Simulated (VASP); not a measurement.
# YbB2 (P6/mmm) in VASP: a series of runs

Runs on YbB2. Level: r2SCAN. Tasks: single point.

Program: VASP 6.6.1. These are calculated values, not measurements. Logs are shortened: lines on timing, memory, paths and dates and some standing lists are left out, and cuts for length are marked.

## 1. The cell of the first run

It takes space group P6/mmm (No. 191, hexagonal). The conventional cell has a = 3.186 Å, b = 3.186 Å, c = 3.780 Å, α = 90.00°, β = 90.00°, γ = 120.00°. Yb (site symmetry 6/mmm) has 12 B at 2.64 Å and 6 Yb at 3.19 Å within 3.5 Å. Within 2.4 Å of B (site symmetry -6m2) lie 3 B at 1.84 Å.

## 2. Single point, r2SCAN (volume scaled by 0.960)

The input, POSCAR:

```
YbB2
1.0
    3.1857363180      0.0000000000      0.0000000000
   -1.5928681590      2.7589285811      0.0000000000
    0.0000000000      0.0000000000      3.7798858804
Yb B
1 2
Direct
    0.0000000000      0.0000000000      0.0000000000
    0.3333333333      0.6666666667      0.5000000000
    0.6666666667      0.3333333333      0.5000000000
```

The input, INCAR.step1:

```
SYSTEM = YbB2
PREC     = Accurate       ! precision mode
ENCUT    = 520            ! plane-wave cutoff, eV
ISMEAR   = 0              ! smearing method
SIGMA    = 0.05           ! smearing width, eV
LREAL    = .False.        ! projectors in reciprocal space
LASPH    = .True.         ! aspherical terms in the spheres
NELM     = 60             ! most SCF steps
NBANDS   = 22             ! bands
GGA      = PE             ! functional
ALGO     = Normal         ! electronic algorithm
EDIFF    = 1E-4           ! SCF threshold, eV
LWAVE    = .True.         ! write WAVECAR
LCHARG   = .False.        ! write CHGCAR
```

The input, INCAR.step2:

```
SYSTEM = YbB2
PREC     = Accurate       ! precision mode
ENCUT    = 520            ! plane-wave cutoff, eV
EDIFF    = 1E-7           ! SCF threshold, eV
ISMEAR   = 0              ! smearing method
SIGMA    = 0.05           ! smearing width, eV
LREAL    = .False.        ! projectors in reciprocal space
LASPH    = .True.         ! aspherical terms in the spheres
NELM     = 60             ! most SCF steps
ALGO     = Normal         ! electronic algorithm
ISIF     = 2              ! what is computed and relaxed
LWAVE    = .False.        ! write WAVECAR
LCHARG   = .False.        ! write CHGCAR
METAGGA  = R2SCAN         ! meta-GGA
LMIXTAU  = .True.       
NBANDS   = 22             ! bands
ISTART   = 1
```

The input, KPOINTS:

```
Automatic mesh
0
Gamma
  14 14 10
  0 0 0
```

Potentials or basis: VASP PAW PBE potentials, release 64 (Yb, B).

The run is started by

```sh
$ cat potpaw_PBE.64/Yb/POTCAR potpaw_PBE.64/B/POTCAR > POTCAR
$ cp INCAR.step1 INCAR
$ mpirun -np 1 vasp_std > vasp.out
$ cp INCAR.step2 INCAR
$ mpirun -np 1 vasp_std > vasp.out
```

OUTCAR:

```text
SYSTEM = YbB2
   PREC = Accurate
   ENCUT = 520
   EDIFF = 1E-7
   ISMEAR = 0
   LREAL = .False.
   LASPH = .True.
   NELM = 60
   ISIF = 2
   METAGGA = R2SCAN
   ISTART = 1

 ion  position               nearest neighbor table
   1  0.000  0.000  0.000-   2 2.64   3 2.64   2 2.64   3 2.64   2 2.64   2 2.64   3 2.64   3 2.64
                             3 2.64   3 2.64   2 2.64   2 2.64
   2  0.333  0.667  0.500-   3 1.84   3 1.84   3 1.84   1 2.64   1 2.64   1 2.64   1 2.64   1 2.64
                             1 2.64
   3  0.667  0.333  0.500-   2 1.84   2 1.84   2 1.84   1 2.64   1 2.64   1 2.64   1 2.64   1 2.64
                             1 2.64

  LATTYP: Found a hexagonal cell.
 ALAT       =     3.1857363180
 C/A-ratio  =     1.1865030571

  Lattice vectors:

 A1 = (   3.1857363180,   0.0000000000,   0.0000000000)
 A2 = (  -1.5928681590,   2.7589285811,   0.0000000000)
 A3 = (   0.0000000000,   0.0000000000,   3.7798858804)

Analysis of symmetry for initial positions (statically):
=====================================================================
 Subroutine PRICEL returns:
 Original cell was already a primitive cell.

 Routine SETGRP: Setting up the symmetry group for a
 hexagonal supercell.

 Subroutine GETGRP returns: Found 24 space group operations
 (whereof 24 operations were pure point group operations)
 out of a pool of 24 trial point group operations.

The static configuration has the point symmetry D_6h.

Analysis of symmetry for dynamics (positions and initial velocities):
=====================================================================
 Subroutine PRICEL returns:
 Original cell was already a primitive cell.

 Routine SETGRP: Setting up the symmetry group for a
 hexagonal supercell.

 Subroutine GETGRP returns: Found 24 space group operations
 (whereof 24 operations were pure point group operations)
 out of a pool of 24 trial point group operations.

The dynamic configuration has the point symmetry D_6h.

 Subroutine INISYM returns: Found 24 space group operations
 (whereof 24 operations are pure point group operations),
 and found     1 'primitive' translations

----------------------------------------------------------------------------------------

                                     Primitive cell

  volume of cell :      33.2222

  direct lattice vectors                    reciprocal lattice vectors
[... 87 lines left out ...]
   ENCUT  =  520.0 eV  38.22 Ry    6.18 a.u.   5.92  5.92  7.03*2*pi/ulx,y,z
   NELM   =     60;   NELMIN=  2; NELMDL=  0     # of ELM steps
   EDIFF  = 0.1E-06   stopping-criterion for ELM
   LREAL  =      F    real-space projection
   EDIFFG = 0.1E-05   stopping-criterion for IOM
   NSW    =      0    number of steps for IOM
   IBRION =     -1    ionic relax: 0-MD 1-quasi-New 2-CG
   NFREE  =      0    steps in history (QN), initial steepest desc. (CG)
   ISIF   =      2    stress and relaxation
   ISYM   =      2    0-nonsym 1-usesym 2-fastsym
   POTIM  = 0.5000    time-step for ionic-motion
   TEBEG  =    0.0;   TEEND  =   0.0 temperature during run
   PSTRESS=    0.0 pullay stress
   NELECT =      30.0000    total number of electrons
   NUPDOWN=      -1.0000    fix difference up-down
   EMIN   =  10.00;   EMAX   =-10.00  energy-range for DOS
   EFERMI =   0.00;   METHOD = LEGACY
   ISMEAR =     0;   SIGMA  =   0.05  broadening in eV -4-tet -1-fermi 0-gaus
   EFERMI_NEDOS =   21; number of points for ismear=-14 and -15
   IALGO  =     38    algorithm
   IMIX   =      4    mixing-type and parameters
     AMIX     =   0.40;   BMIX     =  1.00
     AMIX_MAG =   1.60;   BMIX_MAG =  1.00
  volume/ion in A,a.u.               =      11.07        74.73
  Fermi-wavevector in a.u.,A,eV,Ry     =   1.582361  2.990229 34.067173  2.503867
  Thomas-Fermi vector in A             =   2.682296
   LORBIT       =      0    0 simple, 1 ext, 2 COOP (PROOUT), +10 PAW based schemes
   METAGGA = R2SCAN    functional components
   LHFCALC =     F    Hartree Fock is set to
   AEXX    =    0.0000 exact exchange contribution
   IVDW    =     0    specifies the selected vdW correction
   LEPSILON=     F    determine dielectric tensor
   LRPA    =     F    only Hartree local field effects (RPA)
 non-spin polarized calculation
 Gauss-broadening in eV      SIGMA  =   0.05
  energy-cutoff  :      520.00
  volume of cell :       33.22
 maximum number of plane-waves:       908
 NGX is ok and might be reduce to    24
   NGX = 11   NGY = 11   NGZ = 15

 number of electron      29.9999994 magnetization

 Free energy of the ion-electron system (eV)
  ---------------------------------------------------
  ext. energy  EPLUGINS =         0.00000000
  ---------------------------------------------------
  free energy    TOTEN  =       -51.69107150 eV

  energy without entropy =      -51.68699158  energy(sigma->0) =      -51.68903154

 E-fermi :   4.2487     XC(G=0): -13.2968

 val. band max:        4.2444579539   @ k =   0.2143   0.0000   0.2000
 cond. band min:       4.2544076105   @ k =   0.1429   0.0000   0.0000
 fundamental gap:      0.0099496566
 Fermi energy:         4.2487144165

 k-point     1 :       0.0000    0.0000    0.0000
  band No.  band energies     occupation
      1     -48.2341      2.00000
      2     -19.8190      2.00000
      3     -19.4106      2.00000
      4     -19.4105      2.00000
      5      -7.7625      2.00000
      6       2.4178      2.00000
[... 589 lines left out ...]
     21      16.7613      0.00000
     22      16.9926      0.00000

 [... further k-points ...]

------------------------ aborting loop because EDIFF is reached ----------------------------------------

  FORCE on cell =-STRESS in cart. coord.  units (eV):
  Direction    XX          YY          ZZ          XY          YZ          ZX
  --------------------------------------------------------------------------------------
  -------------------------------------------------------------------------------------
  Total        1.4468942      1.4468942      1.4590487      0.0000000      0.0000000      0.0000000
  in kB       69.7779785     69.7779784     70.3641425      0.0000000      0.0000000      0.0000000
  external PRESSURE =      69.9733665 kB  Pullay stress =       0.0000000 kB

 VOLUME and BASIS-vectors are now :
 -----------------------------------------------------------------------------
  energy-cutoff  :      520.00
  volume of cell :       33.22
      direct lattice vectors                 reciprocal lattice vectors
     3.185736318  0.000000000  0.000000000     0.313899174  0.181229773  0.000000000
    -1.592868159  2.758928581  0.000000000     0.000000000  0.362459546  0.000000000
     0.000000000  0.000000000  3.779885880     0.000000000  0.000000000  0.264558252

 POSITION                                       TOTAL-FORCE (eV/Angst)
 -----------------------------------------------------------------------------------
      0.00000      0.00000      0.00000        -0.000000      0.000000      0.000000
     -0.00000      1.83929      1.88994         0.000000      0.000000      0.000000
      1.59287      0.91964      1.88994        -0.000000      0.000000     -0.000000
 -----------------------------------------------------------------------------------
    total drift:                               -0.000000      0.000000     -0.000000

  FREE ENERGIE OF THE ION-ELECTRON SYSTEM (eV)
  ---------------------------------------------------
  free  energy   TOTEN  =       -51.6910715034 eV

  energy  without entropy=      -51.6869915806  energy(sigma->0) =      -51.68903154
```

OUTCAR.step1:

```text
SYSTEM = YbB2
   PREC = Accurate
   ENCUT = 520
   ISMEAR = 0
   LREAL = .False.
   LASPH = .True.
   NELM = 60
[... 828 lines left out ...]
      0.00000      0.00000      0.00000        -0.000000     -0.000000     -0.000000
     -0.00000      1.83929      1.88994         0.000000      0.000000      0.000000
      1.59287      0.91964      1.88994        -0.000000      0.000000     -0.000000
 -----------------------------------------------------------------------------------
    total drift:                               -0.000000      0.000000     -0.000000

  FREE ENERGIE OF THE ION-ELECTRON SYSTEM (eV)
  ---------------------------------------------------
  free  energy   TOTEN  =       -18.1100156841 eV

  energy  without entropy=      -18.1058502016  energy(sigma->0) =      -18.10793294
```

OSZICAR.step1:

```text
N       E                     dE             d eps       ncg     rms          rms(c)
DAV:   1     0.141755982841E+03    0.14176E+03   -0.10769E+04  8884   0.889E+03
DAV:   2    -0.230973595228E+01   -0.14407E+03   -0.13406E+03  8524   0.742E+02
DAV:   3    -0.190610801608E+02   -0.16751E+02   -0.16184E+02  8812   0.130E+02
[... 24 lines left out ...]
DAV:  28    -0.181107569925E+02    0.55460E-03   -0.38837E-04  8808   0.365E-01    0.162E+01
DAV:  29    -0.181105251370E+02    0.23186E-03   -0.53354E-04  5132   0.753E-01    0.167E+01
DAV:  30    -0.181104141990E+02    0.11094E-03   -0.52647E-05  5440   0.127E-01    0.165E+01
DAV:  31    -0.181100861025E+02    0.32810E-03   -0.44146E-05  4444   0.192E-01    0.159E+01
DAV:  32    -0.181100156841E+02    0.70418E-04   -0.15421E-05  4170   0.626E-02
   1 F= -.18110016E+02 E0= -.18107933E+02  d E =-.416548E-02
```

It took 6.6 min on 1 thread of Intel Xeon 6975P-C, shared host; peak memory 0.25 GiB.

What came out:

```yaml
Free_energy: -51.6911 eV
Pressure: 7.0 GPa
Band_gap_on_the_k_mesh: zero (band 15 reaches 5.35 eV, above the bottom of band 16 at 3.97 eV)
```

Caveat: the cell differs from its parent crystal (volume scaled by 0.960); the PAW data sets were made with another functional, which shifts forces and pressure a little; spin-orbit coupling is left out, which moves the levels of the heavy elements; without U or exact exchange the f levels are misplaced, which can shift volumes. Spin polarisation is off, so any magnetic state and its effect on volume and gap are missing.

## 3. Single point, r2SCAN (volume scaled by 0.980)

The input, POSCAR:

```
YbB2
1.0
    3.2067442601      0.0000000000      0.0000000000
   -1.6033721301      2.7771219927      0.0000000000
    0.0000000000      0.0000000000      3.8082419423
Yb B
1 2
Direct
    0.0000000000      0.0000000000      0.0000000000
    0.3333333333      0.6666666667      0.5000000000
    0.6666666667      0.3333333333      0.5000000000
```

The input, INCAR.step1:

```
SYSTEM = YbB2
PREC = Accurate ; ENCUT = 520
ISMEAR = 0 ; SIGMA = 0.05
LREAL = .FALSE. ; LASPH = .TRUE.
NELM = 60 ; NBANDS = 22
GGA = PE ; ALGO = Normal
EDIFF = 1E-4 ; LWAVE = .TRUE.
LCHARG = .FALSE.
```

The input, INCAR.step2:

```
SYSTEM = YbB2
PREC = Accurate ; ENCUT = 520
EDIFF = 1E-7 ; ISMEAR = 0
SIGMA = 0.05 ; LREAL = .FALSE.
LASPH = .TRUE. ; NELM = 60
ALGO = Normal ; ISIF = 2
LWAVE = .FALSE. ; LCHARG = .FALSE.
METAGGA = R2SCAN ; LMIXTAU = .TRUE.
NBANDS = 22 ; ISTART = 1
```

The input, KPOINTS:

```
Automatic mesh
0
G
  14 14 10
  0 0 0
```

Potentials or basis: VASP PAW PBE potentials, release 64 (Yb, B).

The run is started by

```sh
$ cat potpaw_PBE.64/Yb/POTCAR potpaw_PBE.64/B/POTCAR > POTCAR
$ cp INCAR.step1 INCAR
$ mpirun -np 1 vasp_std > vasp.out
$ cp INCAR.step2 INCAR
$ mpirun -np 1 vasp_std > vasp.out
```

Wall time 6.7 min (1 thread of Intel Xeon 6975P-C, shared host); peak memory 0.26 GiB.

The run converged. Its results:

| Item | Value |
| --- | --- |
| Free energy | -51.7141 eV |
| Pressure | 3.5 GPa |
| Band gap on the k mesh | zero (band 15 reaches 5.21 eV, above the bottom of band 16 at 3.87 eV) |

Stress tensor (GPa, compression positive):
```
3.44 0.00 0.00
0.00 3.44 0.00
0.00 0.00 3.53
```

Levels at points of the mesh, in eV from the Fermi level:
```csv
k point,band 13,band 14,band 15,band 16,band 17,band 18
"(0.00, 0.00, 0.00)",-0.36,-0.36,-0.19,0.07,6.88,6.97
"(0.50, 0.00, 0.00)",-0.30,-0.24,0.07,0.18,3.78,6.20
"(0.00, 0.00, 0.50)",-0.28,1.08,1.08,3.86,3.86,4.36
"(0.50, 0.00, 0.50)",-0.35,-0.30,-0.25,-0.08,5.89,6.82
```

Caveat: the cell differs from its parent crystal (volume scaled by 0.980); the PAW data sets were made with another functional, which shifts forces and pressure a little; spin-orbit coupling is left out, which moves the levels of the heavy elements; without U or exact exchange the f levels are misplaced, which can shift volumes. Spin polarisation is off, so any magnetic state and its effect on volume and gap are missing.

## 4. Single point, r2SCAN

This run uses another cell than the first one, of 11.54 Å³/atom, 1.042 times its volume.

The input, POSCAR:

```
YbB2
1.0
    3.2273235347      0.0000000000      0.0000000000
   -1.6136617673      2.7949441673      0.0000000000
    0.0000000000      0.0000000000      3.8365609162
Yb B
1 2
Direct
    0.0000000000      0.0000000000      0.0000000000
    0.3333333333      0.6666666667      0.5000000000
    0.6666666667      0.3333333333      0.5000000000
```

The input, INCAR.step1:

```
PREC = Accurate
ENCUT = 520
ISMEAR = 0
SIGMA = 0.05
LREAL = False
LASPH = True
NELM = 100
NBANDS = 22
GGA = PE
ALGO = Normal
EDIFF = 1E-4
LWAVE = True
LCHARG = False
```

The input, INCAR.step2:

```
PREC = Accurate
ENCUT = 520
EDIFF = 1E-7
ISMEAR = 0
SIGMA = 0.05
LREAL = False
LASPH = True
NELM = 100
ALGO = Normal
ISIF = 2
LWAVE = False
LCHARG = True
METAGGA = R2SCAN
LMIXTAU = True
LELF = True
LVHAR = True
NBANDS = 22
ISTART = 1
```

The input, KPOINTS:

```
Automatic mesh
0
Gamma
  14 14 10
```

The run is started by

```sh
$ cat potpaw_PBE.64/Yb/POTCAR potpaw_PBE.64/B/POTCAR > POTCAR
$ cp INCAR.step1 INCAR
$ mpirun -np 1 vasp_std > vasp.out
$ cp INCAR.step2 INCAR
$ mpirun -np 1 vasp_std > vasp.out
```

Wall time 7.5 min (1 thread of Intel Xeon 6975P-C, shared host); peak memory 0.26 GiB.

The run converged. Its results:

| Item | Value |
| --- | --- |
| Free energy | -51.7226 eV |
| Pressure | 0.2 GPa |
| Band gap on the k mesh | zero (band 15 reaches 5.08 eV, above the bottom of band 16 at 3.77 eV) |

Levels at points of the mesh, in eV from the Fermi level:
```csv
k point,band 11,band 12,band 13,band 14,band 15,band 16,band 17,band 18,band 19,band 20
"(0.00, 0.00, 0.00)",-0.35,-0.35,-0.35,-0.35,-0.18,0.06,6.70,6.87,6.87,7.14
"(0.50, 0.00, 0.00)",-0.40,-0.33,-0.29,-0.23,0.07,0.22,3.71,6.15,7.33,8.12
"(0.00, 0.00, 0.50)",-0.38,-0.27,-0.27,1.05,1.05,3.85,3.85,4.31,4.37,4.37
"(0.50, 0.00, 0.50)",-0.47,-0.39,-0.34,-0.29,-0.24,-0.10,5.77,6.72,8.87,10.09
```

Caveat: the PAW data sets were made with another functional, which shifts forces and pressure a little; spin-orbit coupling is left out, which moves the levels of the heavy elements; without U or exact exchange the f levels are misplaced, which can shift volumes. Spin polarisation is off, so any magnetic state and its effect on volume and gap are missing.

## 5. The runs side by side

| cell | gap on the mesh (eV) | pressure (GPa) |
| --- | --- | --- |
| a = 3.186, b = 3.186, c = 3.780 Å, angles 90.0, 90.0, 120.0°, 3 atoms | none | 7.0 |
| a = 3.207, b = 3.207, c = 3.808 Å, angles 90.0, 90.0, 120.0°, 3 atoms | none | 3.5 |
| a = 3.227, b = 3.227, c = 3.837 Å, angles 90.0, 90.0, 120.0°, 3 atoms | none | 0.2 |

Alike in all rows: task single point; level r2SCAN; potentials or basis VASP PAW PBE potentials, release 64 (Yb, B); no spin polarisation; k mesh 14 × 14 × 10; cutoff (eV) 520; smearing gaussian 0.05 eV.

Caveats: the PAW data sets were made with another functional, which shifts forces and pressure a little; spin-orbit coupling is left out, which moves the levels of the heavy elements; without U or exact exchange the f levels are misplaced, which can shift volumes.

Total energies depend on the potentials used, so only differences within one code and one set of settings carry meaning.
